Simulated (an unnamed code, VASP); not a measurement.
# Cross-check of Ti3Sn between VASP and the unnamed code, part 2 of 2

Wanted: the spread between two codes on one cell, functional and k mesh. The two relaxations start from unlike cells of this crystal (the structure described is the unnamed code's start), so only their ends are compared.

VASP 6.6.1 and the unnamed code.

So far: The structure; the unnamed code: relaxation of cell and atoms, LDA.

**3. VASP: relaxation of cell and atoms, LDA**

Level of this step: LDA; plane waves and PAW (Ti_sv, Sn_d) (VASP).

Its own start cell and the same functional (in two slightly different forms), mesh and smearing now go to VASP, with its own data sets.

Lines of VASP's logs that name or quote its potential files are left out.

INCAR

```
SYSTEM = Ti3Sn
PREC = Accurate
ENCUT = 500
EDIFF = 1E-07
NELM = 120
ISMEAR = 0
SIGMA = 0.1
LREAL = .FALSE.
ALGO = Normal
GGA = PW92
NBANDS = 62
LASPH = .TRUE.
LORBIT = 11
LWAVE = .FALSE.
LCHARG = .FALSE.
ISIF = 3
IBRION = 2
NSW = 80
EDIFFG = -0.005
GGA_COMPAT = .FALSE.
NELMIN = 4
KPAR = 2
```

POSCAR

```
Ti3Sn
1.0
    5.7735681488      0.0000000000      0.0000000000
   -2.8867840744      5.0000568698      0.0000000000
    0.0000000000      0.0000000000      4.6583803633
Ti Sn
6 2
Direct
    0.1637538288      0.3275076577      0.7500000000
    0.6724923421      0.8362461710      0.7500000000
    0.1637538288      0.8362461710      0.7500000000
    0.8362461710      0.6724923421      0.2500000000
    0.3275076577      0.1637538288      0.2500000000
    0.8362461710      0.1637538288      0.2500000000
    0.6666666666      0.3333333332      0.7500000000
    0.3333333332      0.6666666666      0.2500000000
```

KPOINTS

```
Automatic mesh
0
Gamma
6 6 6
0 0 0
```

The projector-augmented-wave data sets are Ti_sv and Sn_d (LDA family, release 64).

Command:

```
$ mpirun -np 2 vasp_std
```

Numbers of over 12 decimals in the logs are rounded to 6 here.

What it wrote:

```text
[banner, memory and clock lines left out]
running    2 mpi-ranks, on    1 nodes
 distrk:  each k-point on    1 cores,    2 groups
 distr:  one band on    1 cores,    1 groups

 POSCAR found type information on POSCAR TiSn
 POSCAR found :  2 types and       8 ions
|                                                                             |
|               ----> ADVICE to this user running VASP <----                  |
|                                                                             |
|     You enforced a specific xc type in the INCAR file but a different       |
|     [... a line on the potential file left out ...]
|     I HOPE YOU KNOW WHAT YOU ARE DOING!                                     |
|                                                                             |

 LDA part: xc-table for (Slater(with rela. corr.)+PW92), standard interpolation
 POSCAR, INCAR and KPOINTS ok, starting setup
 FFT: planning ... GRIDC
 FFT: planning ... GRID_SOFT
 FFT: planning ... GRID
 WAVECAR not read
 entering main loop
       N       E                     dE             d eps       ncg     rms          rms(c)
DAV:   1     0.138485031832E+04    0.13849E+04   -0.47413E+04  3508   0.228E+03
DAV:   2     0.156129905669E+03   -0.12287E+04   -0.12067E+04  3472   0.676E+02
DAV:   3    -0.375136225281E+02   -0.19364E+03   -0.18683E+03  4244   0.231E+02
DAV:   4    -0.672638543244E+02   -0.29750E+02   -0.29083E+02  5088   0.758E+01
DAV:   5    -0.696643879476E+02   -0.24005E+01   -0.23903E+01  5504   0.185E+01    0.222E+01
DAV:   6    -0.631301756162E+02    0.65342E+01   -0.31172E+01  4596   0.309E+01    0.548E+00
DAV:   7    -0.630935087246E+02    0.36667E-01   -0.29517E+00  4688   0.788E+00    0.376E+00
DAV:   8    -0.630939726388E+02   -0.46391E-03   -0.36428E-01  4828   0.384E+00    0.149E+00
DAV:   9    -0.631006459869E+02   -0.66733E-02   -0.84248E-02  4400   0.139E+00    0.423E-01
DAV:  10    -0.631014681480E+02   -0.82216E-03   -0.27635E-02  4770   0.890E-01    0.111E-01
DAV:  11    -0.631015674806E+02   -0.99333E-04   -0.15068E-03  5032   0.217E-01    0.361E-02
DAV:  12    -0.631015581577E+02    0.93229E-05   -0.36036E-04  4922   0.101E-01    0.349E-02
DAV:  13    -0.631015449344E+02    0.13223E-04   -0.18410E-04  4736   0.698E-02    0.831E-03
DAV:  14    -0.631015443207E+02    0.61367E-06   -0.85244E-06  4938   0.147E-02    0.535E-03
DAV:  15    -0.631015439698E+02    0.35091E-06   -0.23434E-06  4248   0.764E-03    0.701E-04
DAV:  16    -0.631015439779E+02   -0.80527E-08   -0.86859E-08  2896   0.171E-03
   1 F= -.63101544E+02 E0= -.63078305E+02  d E =-.631015E+02
 curvature:   0.00 expect dE= 0.000E+00 dE for cont linesearch  0.000E+00
 trial: gam= 0.00000 g(F)=  0.140E-05 g(S)=  0.185E-04 ort = 0.000E+00 (trialstep = 0.100E+01)
 search vector abs. value=  0.199E-04
 bond charge predicted
       N       E                     dE             d eps       ncg     rms          rms(c)
DAV:   1    -0.631018888208E+02   -0.34485E-03   -0.98290E-03  4466   0.868E-01    0.142E-01
DAV:   2    -0.631015882560E+02    0.30056E-03   -0.19250E-03  4506   0.286E-01    0.577E-02
DAV:   3    -0.631015372393E+02    0.51017E-04   -0.26712E-04  4690   0.883E-02    0.162E-02
DAV:   4    -0.631015389847E+02   -0.17454E-05   -0.68875E-05  5084   0.327E-02    0.563E-03
DAV:   5    -0.631015416979E+02   -0.27132E-05   -0.12204E-05  4850   0.152E-02    0.816E-03
DAV:   6    -0.631015426307E+02   -0.93283E-06   -0.27618E-06  4034   0.546E-03    0.626E-03
DAV:   7    -0.631015437667E+02   -0.11360E-05   -0.39339E-06  3738   0.828E-03    0.361E-03
DAV:   8    -0.631015438373E+02   -0.70540E-07   -0.13050E-06  3790   0.581E-03    0.168E-03
DAV:   9    -0.631015438529E+02   -0.15654E-07   -0.47661E-08  2268   0.127E-03
   2 F= -.63101544E+02 E0= -.63078301E+02  d E =0.124928E-06
 trial-energy change:    0.000000  1 .order   -0.000001   -0.000020    0.000017
 step:   0.4787(harm=  0.5328)  dis= 0.00005  next Energy=   -63.101549 (dE=-0.461E-05)
 reached required accuracy - stopping structural energy minimisation
```

Hardware: 2 MPI ranks of Intel Xeon Platinum 8488C (Sapphire Rapids), shared host.

OUTCAR, selected parts (step 3):

```text
ion  position               nearest neighbor table
   1  0.164  0.328  0.750-   2 2.84   3 2.84   5 2.85   6 2.85   5 2.85   6 2.85   8 2.88   8 2.88
                             7 2.89   7 2.89
   2  0.672  0.836  0.750-   3 2.84   1 2.84   4 2.85   4 2.85   6 2.85   6 2.85   8 2.88   8 2.88
                             7 2.89   7 2.89
   3  0.164  0.836  0.750-   2 2.84   1 2.84   4 2.85   4 2.85   5 2.85   5 2.85   8 2.88   8 2.88
                             7 2.89   7 2.89
   4  0.836  0.672  0.250-   5 2.84   6 2.84   2 2.85   3 2.85   2 2.85   3 2.85   7 2.88   7 2.88
                             8 2.89   8 2.89
   5  0.328  0.164  0.250-   6 2.84   4 2.84   1 2.85   1 2.85   3 2.85   3 2.85   7 2.88   7 2.88
                             8 2.89   8 2.89
   6  0.836  0.164  0.250-   5 2.84   4 2.84   1 2.85   1 2.85   2 2.85   2 2.85   7 2.88   7 2.88
                             8 2.89   8 2.89
   7  0.667  0.333  0.750-   6 2.88   6 2.88   5 2.88   5 2.88   4 2.88   4 2.88   1 2.89   1 2.89
                             2 2.89   3 2.89   3 2.89   2 2.89
   8  0.333  0.667  0.250-   3 2.88   3 2.88   2 2.88   2 2.88   1 2.88   1 2.88   4 2.89   4 2.89
                             5 2.89   6 2.89   6 2.89   5 2.89

  LATTYP: Found a hexagonal cell.
 ALAT       =     5.7735681488
 C/A-ratio  =     0.8068459994

 Subroutine GETGRP returns: Found 24 space group operations
 (whereof 12 operations were pure point group operations)

The static configuration has the point symmetry D_3d.
 The point group associated with its full space group is D_6h.

 Found     28 irreducible k-points:

   k-points           NKPTS =     28   k-points in BZ     NKDIM =     28   number of bands    NBANDS=     62

   dimension x,y,z NGX =    42 NGY =   42 NGZ =   36
   dimension x,y,z NGXF=    84 NGYF=   84 NGZF=   72

   ENCUT  =  500.0 eV  36.75 Ry    6.06 a.u.  10.53 10.53  8.49*2*pi/ulx,y,z

   NELECT =     100.0000    total number of electrons

 k-points in reciprocal lattice and weights: Automatic mesh
   0.00000000  0.00000000  0.00000000       0.005
   0.16666667 -0.00000000  0.00000000       0.028
   0.33333333 -0.00000000  0.00000000       0.028
   0.50000000  0.00000000  0.00000000       0.014
   0.16666667  0.16666667  0.00000000       0.028
   0.33333333  0.16666667  0.00000000       0.056
   0.33333333  0.33333333  0.00000000       0.009
   0.00000000  0.00000000  0.16666667       0.009
   0.16666667 -0.00000000  0.16666667       0.056
[...]
0.33333333  0.16666667  0.50000000       0.056
   0.33333333  0.33333333  0.50000000       0.009

 average (electrostatic) potential at core
       1 -70.5955       2 -70.5955       3 -70.5955       4 -70.5955       5 -70.5955
       6 -70.5955       7 -96.2520       8 -96.2520

 E-fermi :   9.9436

 k-point     1 :       0.0000    0.0000    0.0000
  band No.  band energies     occupation
    ...
     46       8.6565      2.00000
     47       8.9199      2.00000
     48       8.9199      2.00000
     49       9.0766      2.00000
     50       9.5180      2.00000
     51      10.3366      0.00000
     52      10.4078      0.00000
     53      10.4078      0.00000
     54      10.4597      0.00000
     55      10.4597      0.00000
    ...

 k-point     2 :       0.1667   -0.0000    0.0000
  band No.  band energies     occupation
    ...
     46       8.6471      2.00000
     47       8.9583      2.00000
     48       8.9681      2.00000
     49       9.4462      2.00000
     50       9.4642      2.00000
     51      10.3266      0.00000
     52      10.4122      0.00000
     53      10.4300      0.00000
     54      10.5003      0.00000
     55      10.5343      0.00000
    ...

 k-point     3 :       0.3333   -0.0000    0.0000
  band No.  band energies     occupation
    ...
     45       8.7644      2.00000
     46       8.9999      2.00000
     47       9.0416      2.00000
     48       9.1202      2.00000
     49       9.3709      2.00000
     50       9.9969      0.45083
     51      10.3000      0.00000
     52      10.3649      0.00000
     53      10.3941      0.00000
     54      10.5920      0.00000
    ...

  Total        0.0335344      0.0335344      0.0315546      0.0000000      0.0000000      0.0000000
  in kB        0.3997512      0.3997513      0.3761514      0.0000000      0.0000000      0.0000000
  external PRESSURE =       0.3918846 kB  Pullay stress =       0.0000000 kB

  energy-cutoff  :      500.00
  volume of cell :      134.40
      direct lattice vectors                 reciprocal lattice vectors
     5.772691625  0.000000000  0.000000000     0.173229416  0.100014046  0.000000000
    -2.886345812  4.999297778  0.000000000     0.000000000  0.200028093  0.000000000
    -0.000000000 -0.000000000  4.657188924     0.000000000  0.000000000  0.214721802

 POSITION                                       TOTAL-FORCE (eV/Angst)
 -----------------------------------------------------------------------------------
     -0.00000      1.63720      3.49289        -0.000000     -0.001262     -0.000000
      1.46849      4.18070      3.49289         0.001093      0.000631     -0.000000
     -1.46849      4.18070      3.49289        -0.001093      0.000631     -0.000000
      2.88635      3.36210      1.16430        -0.000000      0.001262      0.000000
      1.41786      0.81860      1.16430        -0.001093     -0.000631     -0.000000
      4.35483      0.81860      1.16430         0.001093     -0.000631     -0.000000
      2.88635      1.66643      3.49289        -0.000000      0.000000     -0.000000
     -0.00000      3.33287      1.16430        -0.000000      0.000000      0.000000
 -----------------------------------------------------------------------------------
    total drift:                                0.000003      0.000006     -0.000000

  FREE ENERGIE OF THE ION-ELECTRON SYSTEM (eV)
  ---------------------------------------------------
  free  energy   TOTEN  =       -63.1015438529 eV

  energy  without entropy=      -63.0550587531  energy(sigma->0) =      -63.07830130

 reached required accuracy - stopping structural energy minimisation

 total charge
# of ion       s       p       d       tot
------------------------------------------
    1        2.223   6.125   2.001  10.349
    2        2.223   6.125   2.001  10.349
    3        2.223   6.125   2.001  10.349
    4        2.223   6.125   2.001  10.349
    5        2.223   6.125   2.001  10.349
    6        2.223   6.125   2.001  10.349
    7        1.118   1.515  10.027  12.660
    8        1.118   1.515  10.027  12.660
--------------------------------------------------
tot         15.576  39.778  32.060  87.415

[... 3 further parts left out ...]
```

CONTCAR:

```
Ti3Sn
   1.00000000000000
     5.7726916249926141    0.0000000000000000    0.0000000000000000
    -2.8863458124963071    4.9992977778326813    0.0000000000000000
    -0.0000000000000000   -0.0000000000000000    4.6571889235125683
  Ti              Sn
     6     2
Direct
     0.1637432081536951    0.3274864164073919    0.7500000000000000
     0.6725135833926045    0.8362567916463014    0.7500000000000000
     0.1637432081536951    0.8362567916463014    0.7500000000000000
     0.8362567916463014    0.6725135833926045    0.2500000000000000
     0.3274864164073919    0.1637432081536951    0.2500000000000000
     0.8362567916463014    0.1637432081536951    0.2500000000000000
     0.6666666666000012    0.3333333332000024    0.7500000000000000
     0.3333333332000024    0.6666666666000012    0.2500000000000000
```

The run keeps the 24 symmetry operations of its start, so it cannot find a distortion of lower symmetry.

**4. Differences**

Known differences besides the potentials themselves: the cutoff is 420 eV in the unnamed code and 500 eV in VASP; VASP's log shows a relativistic correction to its local exchange, the unnamed code's none; the unnamed code adds a Pulay correction to the stress that steers its cell, VASP none. Total energies have different zeros and are not compared.

Compared:

```csv
quantity,unnamed code,VASP,difference
volume (Å³),134.45,134.40,+0.03 %
"edge a after relaxation, in the typed setting (Å)",5.774,5.773,+0.01 %
"edge c after relaxation, in the typed setting (Å)",4.657,4.657,+0.00 %
```

**5. Results**

- difference in volume (relaxation of cell and atoms, LDA): 0.031 %

In words: The difference in volume is 0.031 % (relaxation of cell and atoms, LDA), within the 1.2 % picked in this series as the mark of a large difference, as far as the stopping tolerances let one tell. 1 further pair of this series is not shown here. How closely two codes agree says nothing of how well the functional describes the real material.

[Lines on the potential files, build, host, timing and source positions are cut from VASP's logs without a mark.]

[Logs are printed without paths, hosts, clocks, repeated set-up lines and the standing remarks that a program may print on its own settings, such as how far it seeks lower states.]

[Hosts, paths, dates, database ids (printed as entryN), source tags and the programs' standing remarks are cut or masked in the printed files.]

[VASP runs that did not converge can be left out without a line of their own.]
